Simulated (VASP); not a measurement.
# LaP (strained measured structure), r²SCAN single-point calculation: the unnamed code's output and VASP's

```cif
data_structure
_symmetry_space_group_name_H-M 'P 1'
_symmetry_Int_Tables_number 1
_cell_length_a 4.2956
_cell_length_b 4.4208
_cell_length_c 4.4208
_cell_angle_alpha 58.135
_cell_angle_beta 60.933
_cell_angle_gamma 60.933
_cell_volume 59.27
loop_
_atom_site_label
_atom_site_type_symbol
_atom_site_fract_x
_atom_site_fract_y
_atom_site_fract_z
_atom_site_occupancy
La1 La 0.00000 0.00000 0.00000 1
P1 P 0.50000 0.50000 0.50000 1
```

The unnamed code printed

```
SCF 1 converged in 6 iterations: F = -7027.407578 eV  dr2 = 9.12e-9
  greatest PAW one-centre occupation: 0.966 electrons in one spin orbital (limit 2), on the La atom at site 0 (counted from 0), in its partial waves of l = 0
NSCF: frozen V_eff on 7 k-points
SCF converged after 6 iterations
Free energy (F): -7027.407578 eV
Harris-Foulkes:  -7027.407578 eV  (|F-HF|=5.03e-9)
Internal energy: -7027.407559 eV  (E = F + TS)
E sigma→0 (E₀):  -7027.407568 eV
Entropy (-TS):   -0.000019 eV (-0.009 meV/atom)
Fermi energy:    8.238291 eV
--- Per-component energies (eV) ---
  E_band       = -61.358955
  E_kinetic    = 258.508567
  E_local      = -421.847295  (includes V_loc(G=0)·N_el)
  E_nonlocal   = 127.563763
  E_hartree    = 129.466141
  E_xc         = -190.017821
  E_vxc        = -224.153728  (∫ρ·V_xc dr)
  E_paw        = -6013.698212  (= ΣΔE_a)
  E_vpaw       = -71.138838  (= ΣTr[D̂ρ^β])
  E_aug_tail   = 0.000001  (compensation charges beyond the density's cutoff)
  E_vtau       = 10.776929  (kinetic-family band-sum trace: ∫τ·v_τ [+ j·A + Jᵃ·Aᵃ] dr)
  E_ewald      = -917.360373
  E_core_change = -0.022330  (= ΣΔE_core)
  E_smearing   = -0.000019  (= −TS)
  E_closure    = 0.000000  (closes the sum)
  Σ components = -7027.407578   (vs F -7027.407578, Δ=0.00e0)
--- Forces (eV/Å), atoms counted from 1 ---
  atom   1  La     0.00000000    -0.00000000     0.00000000
  atom   2  P      0.00000000     0.00000000    -0.00000000
  max |Σ_I F_I| component: 0.00e0 eV/Å
--- Stress (GPa, compression-positive) ---
       -6.884940       0.000000       0.000000
        0.000000      -1.659579       0.000000
        0.000000      -0.000000      -1.659579
  P = ⅓ Tr σ = -3.4014 GPa (-34.014 kbar)
--- Band table (eV; the first three rows and the last of 59) ---
  k-point 0: bands = ["-25.0910", "-8.1996", "-8.1809", "-8.1809", "-1.3790", "8.0110", "8.1473", "8.1473", "9.7994", "10.2326", "10.2326", "10.5299"]
  k-point 1: bands = ["-25.0859", "-8.2700", "-8.2025", "-8.1833", "-1.2035", "7.4585", "7.6791", "7.7390", "9.9828", "10.2632", "10.3979", "10.8458"]
  k-point 2: bands = ["-25.0736", "-8.4601", "-8.2232", "-8.1889", "-0.7693", "6.3649", "7.0307", "7.0613", "10.2139", "10.6069", "10.7352", "11.0977"]
  k-point 58: bands = ["-25.0421", "-8.4677", "-8.4677", "-8.3528", "-0.7943", "6.5526", "7.1451", "7.1451", "10.3046", "10.3046", "11.1619", "11.1619"]
```

The two codes use different PAW datasets and cutoffs. VASP's cell holds 16 valence electrons and the unnamed code's 16. The unnamed code's stress includes a Pulay correction; VASP's doesn't.

Problem. What does VASP give for the same cell and level of theory?

Solution. gap between bands v and c 0.19 eV; least direct gap 0.44 eV; pressure -3.6 GPa.

From OUTCAR

```
k-points           NKPTS =     59   k-points in BZ     NKDIM =     59   number of bands    NBANDS=     15

   NELECT =      16.0000    total number of electrons

   dimension x,y,z NGX =    32 NGY =   36 NGZ =   36
   dimension x,y,z NGXF=    64 NGYF=   72 NGZF=   72

  energy-cutoff  :      520.00
  volume of cell :       59.27
      direct lattice vectors                 reciprocal lattice vectors
     0.000000000  3.037438773  3.037438773    -0.155661817  0.164612372  0.164612372
     3.212091503  0.000000000  3.037438773     0.155661817 -0.164612372  0.164612372
     3.212091503  3.037438773  0.000000000     0.155661817  0.164612372 -0.164612372

 k-points in reciprocal lattice and weights: KPOINTS created by Atomic Simulation Env
   0.00000000  0.00000000  0.00000000       0.002
   0.12500000  0.00000000  0.00000000       0.016
   0.25000000  0.00000000  0.00000000       0.016
   0.37500000  0.00000000  0.00000000       0.016
   0.50000000  0.00000000  0.00000000       0.008
   0.12500000  0.12500000  0.00000000       0.008
   0.25000000  0.12500000  0.00000000       0.031
   0.37500000  0.12500000  0.00000000       0.031
   ...

 E-fermi :   5.9290

 k-point     1 :       0.0000    0.0000    0.0000
  band No.  band energies     occupation
      1     -27.4472      2.00000
      2     -10.5556      2.00000
      3     -10.5355      2.00000
      4     -10.5354      2.00000
      5      -3.6954      2.00000
      6       5.7033      1.99997
      7       5.8375      1.97965
      8       5.8375      1.97965
      9       7.4913      0.00000
     10       7.9235      0.00000
     11       7.9235      0.00000
     12       8.2209      0.00000
     13       8.6006      0.00000
     14       8.6242      0.00000
     15       9.0694      0.00000

 k-point     2 :       0.1250    0.0000    0.0000
  band No.  band energies     occupation
      1     -27.4422      2.00000
      2     -10.6242      2.00000
      3     -10.5578      2.00000
      4     -10.5378      2.00000
      5      -3.5213      2.00000
      6       5.1475      2.00000
      7       5.3687      2.00000
      8       5.4282      2.00000
      9       7.6808      0.00000
     10       7.9614      0.00000
     11       8.0932      0.00000
     12       8.5563      0.00000
     13       8.7669      0.00000
     14       8.8105      0.00000
     15       9.0805      0.00000

 k-point     3 :       0.2500    0.0000    0.0000
  band No.  band energies     occupation
      1     -27.4301      2.00000
      2     -10.8122      2.00000
      3     -10.5786      2.00000
      4     -10.5434      2.00000
      5      -3.0902      2.00000
      6       4.0520      2.00000
      7       4.7201      2.00000
      8       4.7504      2.00000
      9       7.9230      0.00000
     10       8.3188      0.00000
     11       8.4498      0.00000
     12       8.8362      0.00000
     13       8.9262      0.00000
     14       8.9404      0.00000
     15       9.0858      0.00000

 k-point     4 :       0.3750    0.0000    0.0000
  band No.  band energies     occupation
      1     -27.4179      2.00000
      2     -10.9880      2.00000
      3     -10.5984      2.00000
      4     -10.5490      2.00000
      5      -2.6299      2.00000
      6       3.1577      2.00000
      7       4.2615      2.00000
      8       4.2650      2.00000
      9       8.2574      0.00000
     10       8.6265      0.00000
     11       8.6715      0.00000
     12       8.9120      0.00000
     13       8.9578      0.00000
     14       9.0081      0.00000
     15       9.0904      0.00000

 k-point     5 :       0.5000    0.0000    0.0000
  band No.  band energies     occupation
      1     -27.4128      2.00000
      2     -11.0575      2.00000
      3     -10.6066      2.00000
      4     -10.5513      2.00000
      5      -2.4243      2.00000
      6       2.8091      2.00000
      7       4.0893      2.00000
      8       4.1056      2.00000
      9       8.4553      0.00000
     10       8.7005      0.00000
     11       8.7230      0.00000
     12       8.9294      0.00000
     13       8.9649      0.00000
     14       9.0249      0.00000
     15       9.0922      0.00000

 k-point     6 :       0.1250    0.1250    0.0000
  band No.  band energies     occupation
      1     -27.4401      2.00000
      2     -10.6194      2.00000
      3     -10.5744      2.00000
      4     -10.5637      2.00000
      5      -3.4571      2.00000
      6       4.6867      2.00000
      7       5.4911      2.00000
      8       5.6119      2.00000
      9       7.4502      0.00000
     10       8.0411      0.00000
     11       8.3411      0.00000
     12       8.3842      0.00000
     13       8.7947      0.00000
     14       8.8196      0.00000
     15       9.1090      0.00000

 ...

  Total       -2.5964667     -0.6888275     -0.6888275      0.0000000      0.0000000     -0.0000000
  in kB      -70.1875953    -18.6203605    -18.6203605      0.0000000      0.0000000     -0.0000000
  external PRESSURE =     -35.8094388 kB  Pullay stress =       0.0000000 kB

 POSITION                                       TOTAL-FORCE (eV/Angst)
 -----------------------------------------------------------------------------------
      0.00000      0.00000      0.00000         0.000000      0.000000      0.000000
      3.21209      3.03744      3.03744         0.000000     -0.000000      0.000000
 -----------------------------------------------------------------------------------
    total drift:                                0.000000     -0.000000      0.000000

  FREE ENERGIE OF THE ION-ELECTRON SYSTEM (eV)
  ---------------------------------------------------
  free  energy   TOTEN  =       -42.2956290810 eV

  energy  without entropy=      -42.2956106035  energy(sigma->0) =      -42.29561984
```

Run time: the r2SCAN single point behind this (2 atoms in its input) took 6.7 min of wall time on one MPI rank of Intel Xeon Platinum 8488C. Command: `mpirun -np 1 vasp_std`. The host was shared, so the time is rough.
